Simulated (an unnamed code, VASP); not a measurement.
# Cs2Se5 (P2_12_12_1): VASP beside the unnamed code, part 2 of 2

Aim: how closely do two programs agree when they are given the same cell, functional and k mesh? The structure shown is the start of the unnamed-code relaxation below; VASP solves that cell, so the two are compared at the walk's first step.

VASP 6.6.1 and the unnamed code.

So far: The starting structure; the unnamed code: relaxation, PBE.

### 3. VASP: single point, PBE, start cell

Level of this step: PBE; plane waves and PAW (Cs_sv, Se) (VASP).

The same cell, functional, mesh and smearing now go to VASP, with its own data sets.

Lines of VASP's logs that name or quote its potential files are left out.

File INCAR:

```
SYSTEM = Cs2Se5
PREC = Accurate
ENCUT = 400
EDIFF = 1E-06
NELM = 120
ISMEAR = -1
SIGMA = 0.01
LREAL = .FALSE.
ALGO = Normal
GGA = PE
NBANDS = 116
LORBIT = 11
LWAVE = .FALSE.
LCHARG = .FALSE.
ISIF = 2
LASPH = .TRUE.
GGA_COMPAT = .FALSE.
EFERMI = MIDGAP
KPAR = 4
```

File POSCAR:

```
Cs2Se5
1.0
    7.2080640000      0.0000000000      0.0000000000
    0.0000000000      7.5494160000      0.0000000000
    0.0000000000      0.0000000000     19.0594940000
Cs Se
8 20
Direct
    0.6193633963      0.4179851793      0.5130720679
    0.1193632576      0.0820148207      0.4869279321
    0.3806367424      0.9179851793      0.9869279846
    0.8806367424      0.5820148207      0.0130720679
    0.0804737583      0.2500251675      0.8389943091
    0.5804737583      0.2499748325      0.1610056909
    0.9195262417      0.7500251675      0.6610056909
    0.4195262417      0.7499748325      0.3389943091
    0.5997086041      0.9224120117      0.5208042249
    0.0997086041      0.5775881207      0.4791958275
    0.4002913959      0.4224120117      0.9791958275
    0.9002913959      0.0775881207      0.0208041725
    0.4323264888      0.8758084069      0.6237466745
    0.9323264888      0.6241917256      0.3762533255
    0.5676736500      0.3758084069      0.8762533780
    0.0676735112      0.1241915931      0.1237466745
    0.4557263920      0.1276991492      0.6977622281
    0.9557263920      0.3723008508      0.3022377719
    0.5442736080      0.6276992816      0.8022377719
    0.0442736080      0.8723008508      0.1977622281
    0.2505790737      0.3463890452      0.6508044232
    0.7505790737      0.1536109548      0.3491955768
    0.7494209263      0.8463890452      0.8491956292
    0.2494209263      0.6536109548      0.1508044232
    0.9444896716      0.2461628820      0.6579421259
    0.4444896716      0.2538371180      0.3420579266
    0.0555104672      0.7461628820      0.8420579266
    0.5555104672      0.7538371180      0.1579421259
```

File KPOINTS:

```
Automatic mesh
0
Gamma
4 4 2
0 0 0
```

The projector-augmented-wave data sets are Cs_sv and Se (PBE family, release 64).

Started as:

```bash
mpirun -np 4 vasp_std
```

Numbers of over 12 decimals in the logs are rounded to 6 here.

Output:

```text
[banner, memory and clock lines left out]
running    4 mpi-ranks, on    1 nodes
 distrk:  each k-point on    1 cores,    4 groups
 distr:  one band on    1 cores,    1 groups

 POSCAR found type information on POSCAR CsSe
 POSCAR found :  2 types and      28 ions
|                                                                             |
|               ----> ADVICE to this user running VASP <----                  |
|                                                                             |
|     You have a (more or less) 'large supercell' and for larger cells it     |
|     might be more efficient to use real-space projection operators.         |
|     Therefore, try LREAL= Auto in the INCAR file.                           |
|     Mind: For very accurate calculation, you might also keep the            |
|     reciprocal projection scheme (i.e. LREAL=.FALSE.).                      |
|                                                                             |

 LDA part: xc-table for (Slater+PW92), standard interpolation
 POSCAR, INCAR and KPOINTS ok, starting setup
 FFT: planning ... GRIDC
 FFT: planning ... GRID_SOFT
 FFT: planning ... GRID
 WAVECAR not read
 entering main loop
       N       E                     dE             d eps       ncg     rms          rms(c)
DAV:   1     0.118860156846E+04    0.11886E+04   -0.65831E+04  4176   0.111E+03
DAV:   2     0.314070325188E+02   -0.11572E+04   -0.11272E+04  5424   0.216E+02
DAV:   3    -0.950003438752E+02   -0.12641E+03   -0.12528E+03  4840   0.799E+01
DAV:   4    -0.977650002121E+02   -0.27647E+01   -0.27407E+01  4856   0.131E+01
DAV:   5    -0.978238933108E+02   -0.58893E-01   -0.58758E-01  4832   0.171E+00    0.161E+01
DAV:   6    -0.945172583380E+02    0.33066E+01   -0.39971E+00  5960   0.607E+00    0.941E+00
DAV:   7    -0.942669117281E+02    0.25035E+00   -0.48638E+00  4528   0.440E+00    0.280E+00
DAV:   8    -0.941874043878E+02    0.79507E-01   -0.41668E-01  4672   0.202E+00    0.120E+00
DAV:   9    -0.941959032676E+02   -0.84989E-02   -0.15022E-01  4528   0.799E-01    0.339E-01
DAV:  10    -0.941970361610E+02   -0.11329E-02   -0.49823E-03  5016   0.233E-01    0.198E-01
DAV:  11    -0.941996661206E+02   -0.26300E-02   -0.45420E-03  4592   0.172E-01    0.650E-02
DAV:  12    -0.941998757946E+02   -0.20967E-03   -0.28828E-04  4792   0.424E-02    0.365E-02
DAV:  13    -0.942000522437E+02   -0.17645E-03   -0.27976E-04  4320   0.412E-02    0.188E-02
DAV:  14    -0.942000854350E+02   -0.33191E-04   -0.39885E-05  4784   0.149E-02    0.103E-02
DAV:  15    -0.942000902597E+02   -0.48247E-05   -0.71681E-06  4016   0.624E-03    0.396E-03
DAV:  16    -0.942000911700E+02   -0.91038E-06   -0.93929E-07  2824   0.254E-03
   1 F= -.94200091E+02 E0= -.94200091E+02  d E =-.311209E-22
```

Parts of OUTCAR (step 3):

```text
ion  position               nearest neighbor table
   1  0.619  0.418  0.513-
   2  0.119  0.082  0.487-
   3  0.381  0.918  0.987-
   4  0.881  0.582  0.013-
   5  0.080  0.250  0.839-
   6  0.580  0.250  0.161-
   7  0.920  0.750  0.661-
   8  0.420  0.750  0.339-
   9  0.600  0.922  0.521-  13 2.33
  10  0.100  0.578  0.479-  14 2.33
  11  0.400  0.422  0.979-  15 2.33
  12  0.900  0.078  0.021-  16 2.33
  13  0.432  0.876  0.624-   9 2.33  17 2.37
  14  0.932  0.624  0.376-  10 2.33  18 2.37
  15  0.568  0.376  0.876-  11 2.33  19 2.37
  16  0.068  0.124  0.124-  12 2.33  20 2.37
  17  0.456  0.128  0.698-  13 2.37  21 2.39
  18  0.956  0.372  0.302-  14 2.37  22 2.39
  19  0.544  0.628  0.802-  15 2.37  23 2.39
  20  0.044  0.872  0.198-  16 2.37  24 2.39
  21  0.251  0.346  0.651-  25 2.34  17 2.39
  22  0.751  0.154  0.349-  26 2.34  18 2.39
  23  0.749  0.846  0.849-  27 2.34  19 2.39
  24  0.249  0.654  0.151-  28 2.34  20 2.39
  25  0.944  0.246  0.658-  21 2.34
  26  0.444  0.254  0.342-  22 2.34
  27  0.056  0.746  0.842-  23 2.34
  28  0.556  0.754  0.158-  24 2.34

  LATTYP: Found a simple orthorhombic cell.
 ALAT       =     7.2080640000
 B/A-ratio  =     1.0473569602
 C/A-ratio  =     2.6441904511

 Subroutine GETGRP returns: Found  4 space group operations
 (whereof  1 operations were pure point group operations)

The static configuration has the point symmetry C_1 .
 The point group associated with its full space group is D_2 .

 Found     18 irreducible k-points:

   k-points           NKPTS =     18   k-points in BZ     NKDIM =     18   number of bands    NBANDS=    116

   dimension x,y,z NGX =    48 NGY =   50 NGZ =  126
   dimension x,y,z NGXF=    96 NGYF=  100 NGZF=  252

   ENCUT  =  400.0 eV  29.40 Ry    5.42 a.u.  11.75 12.31 31.08*2*pi/ulx,y,z

   NELECT =     192.0000    total number of electrons

 k-points in reciprocal lattice and weights: Automatic mesh
   0.00000000  0.00000000  0.00000000       0.031
   0.25000000  0.00000000  0.00000000       0.062
   0.50000000  0.00000000  0.00000000       0.031
   0.00000000  0.25000000  0.00000000       0.062
   0.25000000  0.25000000  0.00000000       0.125
   0.50000000  0.25000000  0.00000000       0.062
   0.00000000  0.50000000  0.00000000       0.031
   0.25000000  0.50000000  0.00000000       0.062
   0.50000000  0.50000000  0.00000000       0.031
[...]
0.25000000  0.50000000  0.50000000       0.062
   0.50000000  0.50000000  0.50000000       0.031

 average (electrostatic) potential at core
       1 -49.5896       2 -49.5896       3 -49.5896       4 -49.5896       5 -49.5455
       6 -49.5455       7 -49.5454       8 -49.5455       9 -56.1095      10 -56.1095
      11 -56.1095      12 -56.1095      13 -57.5624      14 -57.5624      15 -57.5624
      16 -57.5624      17 -57.5322      18 -57.5322      19 -57.5322      20 -57.5323
      21 -57.4712      22 -57.4712      23 -57.4712      24 -57.4712      25 -56.0862
      26 -56.0862      27 -56.0862      28 -56.0862

 E-fermi :   1.7353

 k-point     1 :       0.0000    0.0000    0.0000
  band No.  band energies     occupation
    ...
     92       1.1119      2.00000
     93       1.1308      2.00000
     94       1.1535      2.00000
     95       1.2494      2.00000
     96       1.2521      2.00000
     97       2.2185      0.00000
     98       2.6239      0.00000
     99       2.6499      0.00000
    100       2.7779      0.00000
    101       3.0400      0.00000
    ...

 k-point     2 :       0.2500    0.0000    0.0000
  band No.  band energies     occupation
    ...
     92       1.0532      2.00000
     93       1.0797      2.00000
     94       1.0847      2.00000
     95       1.1755      2.00000
     96       1.1994      2.00000
     97       2.3210      0.00000
     98       2.5065      0.00000
     99       2.7273      0.00000
    100       2.8263      0.00000
    101       3.0823      0.00000
    ...

 k-point     3 :       0.5000    0.0000    0.0000
  band No.  band energies     occupation
    ...
     92       0.9248      2.00000
     93       1.0405      2.00000
     94       1.0405      2.00000
     95       1.1727      2.00000
     96       1.1727      2.00000
     97       2.4507      0.00000
     98       2.4508      0.00000
     99       2.7961      0.00000
    100       2.7961      0.00000
    101       3.2677      0.00000
    ...

  Total        6.7691083      6.0252542      6.4589980      0.0000000      0.0000000      0.0000000
  in kB       10.4567972      9.3077047      9.9777445      0.0000000      0.0000000      0.0000000
  external PRESSURE =       9.9140821 kB  Pullay stress =       0.0000000 kB

  energy-cutoff  :      400.00
  volume of cell :     1037.15
      direct lattice vectors                 reciprocal lattice vectors
     7.208064000  0.000000000  0.000000000     0.138733507  0.000000000  0.000000000
     0.000000000  7.549416000  0.000000000     0.000000000  0.132460577  0.000000000
     0.000000000  0.000000000 19.059494000     0.000000000  0.000000000  0.052467290

 POSITION                                       TOTAL-FORCE (eV/Angst)
 -----------------------------------------------------------------------------------
      4.46441      3.15554      9.77889         0.006510     -0.010416     -0.009038
      0.86038      0.61916      9.28060         0.006510      0.010416      0.009038
      2.74365      6.93025     18.81035        -0.006510     -0.010416      0.009038
      6.34769      4.39387      0.24915        -0.006510      0.010416     -0.009038
      0.58006      1.88754     15.99081         0.004092      0.014047     -0.024634
      4.18409      1.88716      3.06869         0.004092     -0.014047      0.024634
      6.62800      5.66225     12.59843        -0.004092      0.014047      0.024634
      3.02397      5.66187      6.46106        -0.004092     -0.014047     -0.024634
      4.32274      6.96367      9.92626         0.145955      0.023750     -0.259382
      0.71871      4.36045      9.13323         0.145955     -0.023750      0.259382
      2.88533      3.18896     18.66298        -0.145955      0.023750      0.259382
      6.48936      0.58574      0.39652        -0.145955     -0.023750     -0.259382
      3.11624      6.61184     11.88830        -0.150052     -0.248655      0.126022
      6.72027      4.71228      7.17120        -0.150052      0.248655     -0.126022
      4.09183      2.83713     16.70095         0.150052     -0.248655     -0.126022
      0.48779      0.93757      2.35855         0.150052      0.248655      0.126022
      3.28491      0.96405     13.29899         0.177310      0.054088      0.235754
      6.88894      2.81065      5.76050         0.177310     -0.054088     -0.235754
      3.92316      4.73876     15.29025        -0.177310      0.054088     -0.235754
      0.31913      6.58536      3.76925        -0.177310     -0.054088      0.235754
      1.80619      2.61504     12.40400         0.109681      0.221414     -0.097469
      5.41022      1.15967      6.65549         0.109681     -0.221414      0.097469
      5.40187      6.38974     16.18524        -0.109681      0.221414      0.097469
      1.79784      4.93438      2.87426        -0.109681     -0.221414     -0.097469
      6.80794      1.85839     12.54004        -0.266668     -0.065814      0.014619
      3.20391      1.91632      6.51945        -0.266668      0.065814     -0.014619
      0.40012      5.63309     16.04920         0.266668     -0.065814     -0.014619
      4.00416      5.69103      3.01030         0.266668      0.065814      0.014619
 -----------------------------------------------------------------------------------
    total drift:                               -0.001706     -0.001635     -0.002645

  FREE ENERGIE OF THE ION-ELECTRON SYSTEM (eV)
  ---------------------------------------------------
  free  energy   TOTEN  =       -94.2000911700 eV

  energy  without entropy=      -94.2000911700  energy(sigma->0) =      -94.20009117

 total charge
# of ion       s       p       d       tot
------------------------------------------
    1        1.843   4.701   0.037   6.580
    2        1.843   4.701   0.037   6.580
    3        1.843   4.701   0.037   6.580
    4        1.843   4.701   0.037   6.580
    5        1.843   4.703   0.036   6.581
    6        1.843   4.703   0.036   6.581
    7        1.843   4.703   0.036   6.581
    8        1.843   4.703   0.036   6.581
    9        1.469   2.315   0.026   3.810
   10        1.469   2.315   0.026   3.810
   11        1.469   2.315   0.026   3.810
   12        1.469   2.315   0.026   3.810
   13        1.485   2.235   0.063   3.782
   14        1.485   2.235   0.063   3.782
   15        1.485   2.235   0.063   3.782
   16        1.485   2.235   0.063   3.782
   17        1.500   2.205   0.053   3.758
   18        1.500   2.205   0.053   3.758
   19        1.500   2.205   0.053   3.758
   20        1.500   2.205   0.053   3.758
   21        1.482   2.241   0.060   3.783
   22        1.482   2.241   0.060   3.783
   23        1.482   2.241   0.060   3.783
   24        1.482   2.241   0.060   3.783
   25        1.475   2.300   0.027   3.802
   26        1.475   2.300   0.027   3.802
   27        1.475   2.300   0.027   3.802
   28        1.475   2.300   0.027   3.802
--------------------------------------------------
tot         44.391  82.796   1.203 128.390

[... 3 further parts left out ...]
```

The run ends at a pressure of 0.99 GPa, with forces up to 0.32 eV/Å.

### 4. Side by side

Known differences besides the potentials themselves: the data sets hold 392 valence electrons in the unnamed code (on its default PAW (the set named soft_2) files) and 192 in VASP; the cutoff is 420 eV in the unnamed code and 400 eV in VASP. Total energies have different zeros and are not compared.

Forces on 7 of the 28 atoms, those with the largest forces and the largest differences (eV/Å; atoms numbered as in POSCAR):

| atom | unnamed code x, y, z | VASP x, y, z |
| --- | --- | --- |
| Se13 | -0.131, -0.223, 0.111 | -0.150, -0.249, 0.126 |
| Se14 | -0.131, 0.223, -0.111 | -0.150, 0.249, -0.126 |
| Se15 | 0.131, -0.223, -0.111 | 0.150, -0.249, -0.126 |
| Se16 | 0.131, 0.223, 0.111 | 0.150, 0.249, 0.126 |
| Se18 | 0.162, -0.051, -0.214 | 0.177, -0.054, -0.236 |
| Se19 | -0.162, 0.051, -0.214 | -0.177, 0.054, -0.236 |
| Se20 | -0.162, -0.051, 0.214 | -0.177, -0.054, 0.236 |

The forces differ by 16 meV/Å r.m.s., which is 11.3 % of the r.m.s. force of 0.143 eV/Å (both taken over all components).

### 5. Outcome

```json
{
 "r.m.s. force difference (single point, PBE, start cell)": "16 meV/Å"
}
```

The r.m.s. force difference is 16 meV/Å (single point, PBE, start cell), beyond the 12 meV/Å picked in this series as the mark of a large difference. The data sets hold unlike numbers of valence electrons (392 in the unnamed code and 192 in VASP), so part of the differences may come from the potentials. What causes the difference of the single point, PBE, start cell pair stays open here. How closely two codes agree says nothing of how well the functional describes the real material.

[Lines on the potential files, build, host, timing and source positions are cut from VASP's logs without a mark.]

[Logs are printed without paths, hosts, clocks, repeated set-up lines and the standing remarks that a program may print on its own settings, such as how far it seeks lower states.]

[Hosts, paths, dates, database ids (printed as entryN), source tags and the programs' standing remarks are cut or masked in the printed files.]

[VASP runs that did not converge can be left out without a line of their own.]
